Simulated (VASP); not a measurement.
# ZrGeSb (P4/nmm) in VASP: single point with PBEsol

Aim: the single point of ZrGeSb with PBEsol.

Program: VASP 6.6.1. These are calculated values, not measurements. Logs are shortened: lines on timing, memory, paths and dates and some standing lists are left out, and cuts for length are marked.

### Step 1. The cell of the first run

The structure is tetragonal, space group P4/nmm (No. 129). Conventional cell: a = 3.822 Å, b = 3.822 Å, c = 8.715 Å, α = 90.00°, β = 90.00°, γ = 90.00°. Within 3.9 Å of Zr (site symmetry 4mm) lie 4 Ge at 2.89 Å and 5 Sb at 2.96 to 3.16 Å and 4 Zr at 3.82 Å. Ge (site symmetry -4m2) has 4 Ge at 2.70 Å and 4 Zr at 2.89 Å within 3.6 Å. Within 3.9 Å of Sb (site symmetry 4mm) lie 5 Zr at 2.96 to 3.16 Å and 8 Sb at 3.33 to 3.82 Å and 4 Ge at 3.89 Å.

### Step 2. Single point, PBEsol

The input, INCAR:

```
SYSTEM = ZrGeSb
PREC = Accurate ; ENCUT = 500
EDIFF = 1E-6 ; ISMEAR = 0
SIGMA = 0.1 ; LREAL = .FALSE.
LASPH = .TRUE. ; NELM = 120
ALGO = Normal ; ISIF = 2
LWAVE = .FALSE. ; LCHARG = .FALSE.
GGA = PS ; NBANDS = 40
GGA_COMPAT = .FALSE.
```

The input, KPOINTS:

```
Automatic mesh
0
G
  6 6 2
  0 0 0
```

The input, POSCAR:

```
ZrGeSb
1.0
    3.8216288300      0.0000000000      0.0000000000
    0.0000000000      3.8216288300      0.0000000000
    0.0000000000      0.0000000000      8.7151509300
Zr Ge Sb
2 2 2
Direct
    0.5000000000      0.0000000000      0.2494107100
    0.0000000000      0.5000000000      0.7505892900
    0.5000000000      0.5000000000      0.0000000000
    0.0000000000      0.0000000000      0.0000000000
    0.5000000000      0.0000000000      0.6116746600
    0.0000000000      0.5000000000      0.3883253400
```

Potentials or basis: VASP PAW PBE potentials, release 64 (Zr_sv, Ge_d, Sb).

The run is started by

```bash
$ cat potpaw_PBE.64/Zr_sv/POTCAR potpaw_PBE.64/Ge_d/POTCAR potpaw_PBE.64/Sb/POTCAR > POTCAR
$ mpirun -np 1 vasp_std > vasp.out
```

OUTCAR:

```text
SYSTEM = ZrGeSb
   PREC = Accurate
   ENCUT = 500
   EDIFF = 1E-6
   ISMEAR = 0
   LREAL = .FALSE.
   LASPH = .TRUE.
   NELM = 120
   ISIF = 2
   GGA = PS

 ion  position               nearest neighbor table
   1  0.500  0.000  0.249-   3 2.89   4 2.89   3 2.89   4 2.89   6 2.96   6 2.96   6 2.96   6 2.96
                             5 3.16
   2  0.000  0.500  0.751-   3 2.89   4 2.89   4 2.89   3 2.89   5 2.96   5 2.96   5 2.96   5 2.96
                             6 3.16
   3  0.500  0.500  0.000-   4 2.70   4 2.70   4 2.70   4 2.70   2 2.89   2 2.89   1 2.89   1 2.89

   4  0.000  0.000  0.000-   3 2.70   3 2.70   3 2.70   3 2.70   2 2.89   1 2.89   1 2.89   2 2.89

   5  0.500  0.000  0.612-   2 2.96   2 2.96   2 2.96   2 2.96   1 3.16   6 3.33   6 3.33   6 3.33
                             6 3.33
   6  0.000  0.500  0.388-   1 2.96   1 2.96   1 2.96   1 2.96   2 3.16   5 3.33   5 3.33   5 3.33
                             5 3.33

  LATTYP: Found a simple tetragonal cell.
 ALAT       =     3.8216288300
 C/A-ratio  =     2.2804807368

  Lattice vectors:

 A1 = (   3.8216288300,   0.0000000000,   0.0000000000)
 A2 = (   0.0000000000,   3.8216288300,   0.0000000000)
 A3 = (   0.0000000000,   0.0000000000,   8.7151509300)

Analysis of symmetry for initial positions (statically):
=====================================================================
 Subroutine PRICEL returns:
 Original cell was already a primitive cell.

 Routine SETGRP: Setting up the symmetry group for a
 simple tetragonal supercell.

 Subroutine GETGRP returns: Found 16 space group operations
 (whereof  8 operations were pure point group operations)
 out of a pool of 16 trial point group operations.

The static configuration has the point symmetry D_2d.
 The point group associated with its full space group is D_4h.

Analysis of symmetry for dynamics (positions and initial velocities):
=====================================================================
 Subroutine PRICEL returns:
 Original cell was already a primitive cell.

 Routine SETGRP: Setting up the symmetry group for a
 simple tetragonal supercell.

 Subroutine GETGRP returns: Found 16 space group operations
 (whereof  8 operations were pure point group operations)
 out of a pool of 16 trial point group operations.

The dynamic configuration has the point symmetry D_2d.
 The point group associated with its full space group is D_4h.

[... 101 lines left out ...]
   EDIFF  = 0.1E-05   stopping-criterion for ELM
   LREAL  =      F    real-space projection
   EDIFFG = 0.1E-04   stopping-criterion for IOM
   NSW    =      0    number of steps for IOM
   IBRION =     -1    ionic relax: 0-MD 1-quasi-New 2-CG
   NFREE  =      0    steps in history (QN), initial steepest desc. (CG)
   ISIF   =      2    stress and relaxation
   ISYM   =      2    0-nonsym 1-usesym 2-fastsym
   POTIM  = 0.5000    time-step for ionic-motion
   TEBEG  =    0.0;   TEEND  =   0.0 temperature during run
   PSTRESS=    0.0 pullay stress
   NELECT =      62.0000    total number of electrons
   NUPDOWN=      -1.0000    fix difference up-down
   EMIN   =  10.00;   EMAX   =-10.00  energy-range for DOS
   EFERMI =   0.00;   METHOD = LEGACY
   ISMEAR =     0;   SIGMA  =   0.10  broadening in eV -4-tet -1-fermi 0-gaus
   EFERMI_NEDOS =   21; number of points for ismear=-14 and -15
   IALGO  =     38    algorithm
   IMIX   =      4    mixing-type and parameters
     AMIX     =   0.40;   BMIX     =  1.00
     AMIX_MAG =   1.60;   BMIX_MAG =  1.00
  volume/ion in A,a.u.               =      21.21       143.16
  Fermi-wavevector in a.u.,A,eV,Ry     =   1.288096  2.434148 22.574653  1.659190
  Thomas-Fermi vector in A             =   2.420070
   LORBIT       =      0    0 simple, 1 ext, 2 COOP (PROOUT), +10 PAW based schemes
   GGA     = PS    functional components
   LHFCALC =     F    Hartree Fock is set to
   AEXX    =    0.0000 exact exchange contribution
   IVDW    =     0    specifies the selected vdW correction
   LEPSILON=     F    determine dielectric tensor
   LRPA    =     F    only Hartree local field effects (RPA)
 non-spin polarized calculation
 Gauss-broadening in eV      SIGMA  =   0.10
  energy-cutoff  :      500.00
  volume of cell :      127.28
 maximum number of plane-waves:      3264
 NGX is ok and might be reduce to    28
   NGX = 13   NGY = 13   NGZ = 31

 number of electron      61.9999983 magnetization

 Free energy of the ion-electron system (eV)
  ---------------------------------------------------
  ext. energy  EPLUGINS =         0.00000000
  ---------------------------------------------------
  free energy    TOTEN  =       -41.18626384 eV

  energy without entropy =      -41.17243554  energy(sigma->0) =      -41.17934969

 E-fermi :   8.5059     XC(G=0): -11.2640

 val. band max:        8.4711145685   @ k =   0.3333   0.0000   0.5000
 cond. band min:       8.5252746433   @ k =   0.5000   0.0000   0.0000
 fundamental gap:      0.0541600748
 Fermi energy:         8.5058992563

 k-point     1 :       0.0000    0.0000    0.0000
  band No.  band energies     occupation
      1     -40.0649      2.00000
      2     -40.0644      2.00000
      3     -18.2126      2.00000
      4     -18.1918      2.00000
      5     -18.1157      2.00000
      6     -18.1157      2.00000
[... 849 lines left out ...]
     39      12.4717      0.00000
     40      12.4717      0.00000

------------------------ aborting loop because EDIFF is reached ----------------------------------------

  FORCE on cell =-STRESS in cart. coord.  units (eV):
  Direction    XX          YY          ZZ          XY          YZ          ZX
  --------------------------------------------------------------------------------------
  -------------------------------------------------------------------------------------
  Total       -2.1497171     -2.1497171     -2.8171964      0.0000000     -0.0000000      0.0000000
  in kB      -27.0595121    -27.0595121    -35.4613928      0.0000000     -0.0000000      0.0000000
  external PRESSURE =     -29.8601390 kB  Pullay stress =       0.0000000 kB

 VOLUME and BASIS-vectors are now :
 -----------------------------------------------------------------------------
  energy-cutoff  :      500.00
  volume of cell :      127.28
      direct lattice vectors                 reciprocal lattice vectors
     3.821628830  0.000000000  0.000000000     0.261668530  0.000000000  0.000000000
     0.000000000  3.821628830  0.000000000     0.000000000  0.261668530  0.000000000
     0.000000000  0.000000000  8.715150930     0.000000000  0.000000000  0.114742706

 POSITION                                       TOTAL-FORCE (eV/Angst)
 -----------------------------------------------------------------------------------
      1.91081      0.00000      2.17365         0.000000     -0.000000      0.005396
      0.00000      1.91081      6.54150         0.000000      0.000000     -0.005396
      1.91081      1.91081      0.00000        -0.000000     -0.000000      0.000000
      0.00000      0.00000      0.00000         0.000000      0.000000      0.000000
      1.91081      0.00000      5.33084         0.000000      0.000000     -0.079058
      0.00000      1.91081      3.38431         0.000000     -0.000000      0.079058
 -----------------------------------------------------------------------------------
    total drift:                                0.000000      0.000000      0.000000

  FREE ENERGIE OF THE ION-ELECTRON SYSTEM (eV)
  ---------------------------------------------------
  free  energy   TOTEN  =       -41.1862638432 eV

  energy  without entropy=      -41.1724355409  energy(sigma->0) =      -41.17934969
```

OSZICAR:

```text
N       E                     dE             d eps       ncg     rms          rms(c)
DAV:   1     0.714801844819E+03    0.71480E+03   -0.27658E+04  2008   0.283E+03
DAV:   2     0.741504539083E+02   -0.64065E+03   -0.61705E+03  1648   0.850E+02
DAV:   3    -0.331476753061E+02   -0.10730E+03   -0.10419E+03  2120   0.197E+02
DAV:   4    -0.422392849123E+02   -0.90916E+01   -0.90102E+01  2432   0.577E+01
DAV:   5    -0.427794059867E+02   -0.54012E+00   -0.53941E+00  2416   0.118E+01    0.181E+01
DAV:   6    -0.412567405309E+02    0.15227E+01   -0.50792E+00  2576   0.157E+01    0.683E+00
DAV:   7    -0.412025212514E+02    0.54219E-01   -0.73819E-01  2176   0.556E+00    0.267E+00
DAV:   8    -0.411871102225E+02    0.15411E-01   -0.79189E-02  2288   0.166E+00    0.407E-01
DAV:   9    -0.411862943267E+02    0.81590E-03   -0.89441E-03  2216   0.736E-01    0.198E-01
DAV:  10    -0.411862699078E+02    0.24419E-04   -0.13641E-03  2344   0.290E-01    0.628E-02
DAV:  11    -0.411862663577E+02    0.35500E-05   -0.20766E-04  2328   0.895E-02    0.134E-02
DAV:  12    -0.411862643947E+02    0.19631E-05   -0.19697E-05  2288   0.426E-02    0.602E-03
DAV:  13    -0.411862638432E+02    0.55146E-06   -0.11290E-06  1272   0.774E-03
   1 F= -.41186264E+02 E0= -.41179350E+02  d E =-.138283E-01
```

stdout:

```text
POSCAR found type information on POSCAR ZrGeSb
 POSCAR found :  3 types and       6 ions
 scaLAPACK will be used
 -----------------------------------------------------------------------------
|                                                                             |
|                                                                             |
|     You enforced a specific xc type in the INCAR file but a different       |
|     I HOPE YOU KNOW WHAT YOU ARE DOING!                                     |
|                                                                             |
 -----------------------------------------------------------------------------

 LDA part: xc-table for (Slater+PW92), standard interpolation
 POSCAR, INCAR and KPOINTS ok, starting setup
 FFT: planning ... GRIDC
 FFT: planning ... GRID_SOFT
 FFT: planning ... GRID
 WAVECAR not read
 entering main loop
```

It took 73 s on 1 thread of Intel Xeon Platinum 8259CL at 2.50GHz (Skylake/Cascade Lake), shared host; peak memory 0.26 GiB.

Results:

```yaml
Free_energy: -41.1863 eV
Pressure: -3.0 GPa
Largest_force: 0.079 eV/Å
Band_gap_on_the_k_mesh: zero (bands 31 and 32 overlap by 2.18 eV)
```

Forces in eV/Å, atoms in the order of the input:
```
Zr   0.000  0.000  0.005
Zr   0.000  0.000 -0.005
Ge   0.000  0.000  0.000
Ge   0.000  0.000  0.000
Sb   0.000  0.000 -0.079
Sb   0.000  0.000  0.079
```

Caveat: the k points lie up to 0.36 Å⁻¹ apart, too coarse for converged energies and pressures of a metal; the PAW data sets were made with another functional, which shifts forces and pressure a little; spin-orbit coupling is left out, which moves the levels of the heavy elements.

The gap in the log of VASP goes by the Fermi energy; the results here count the filled bands.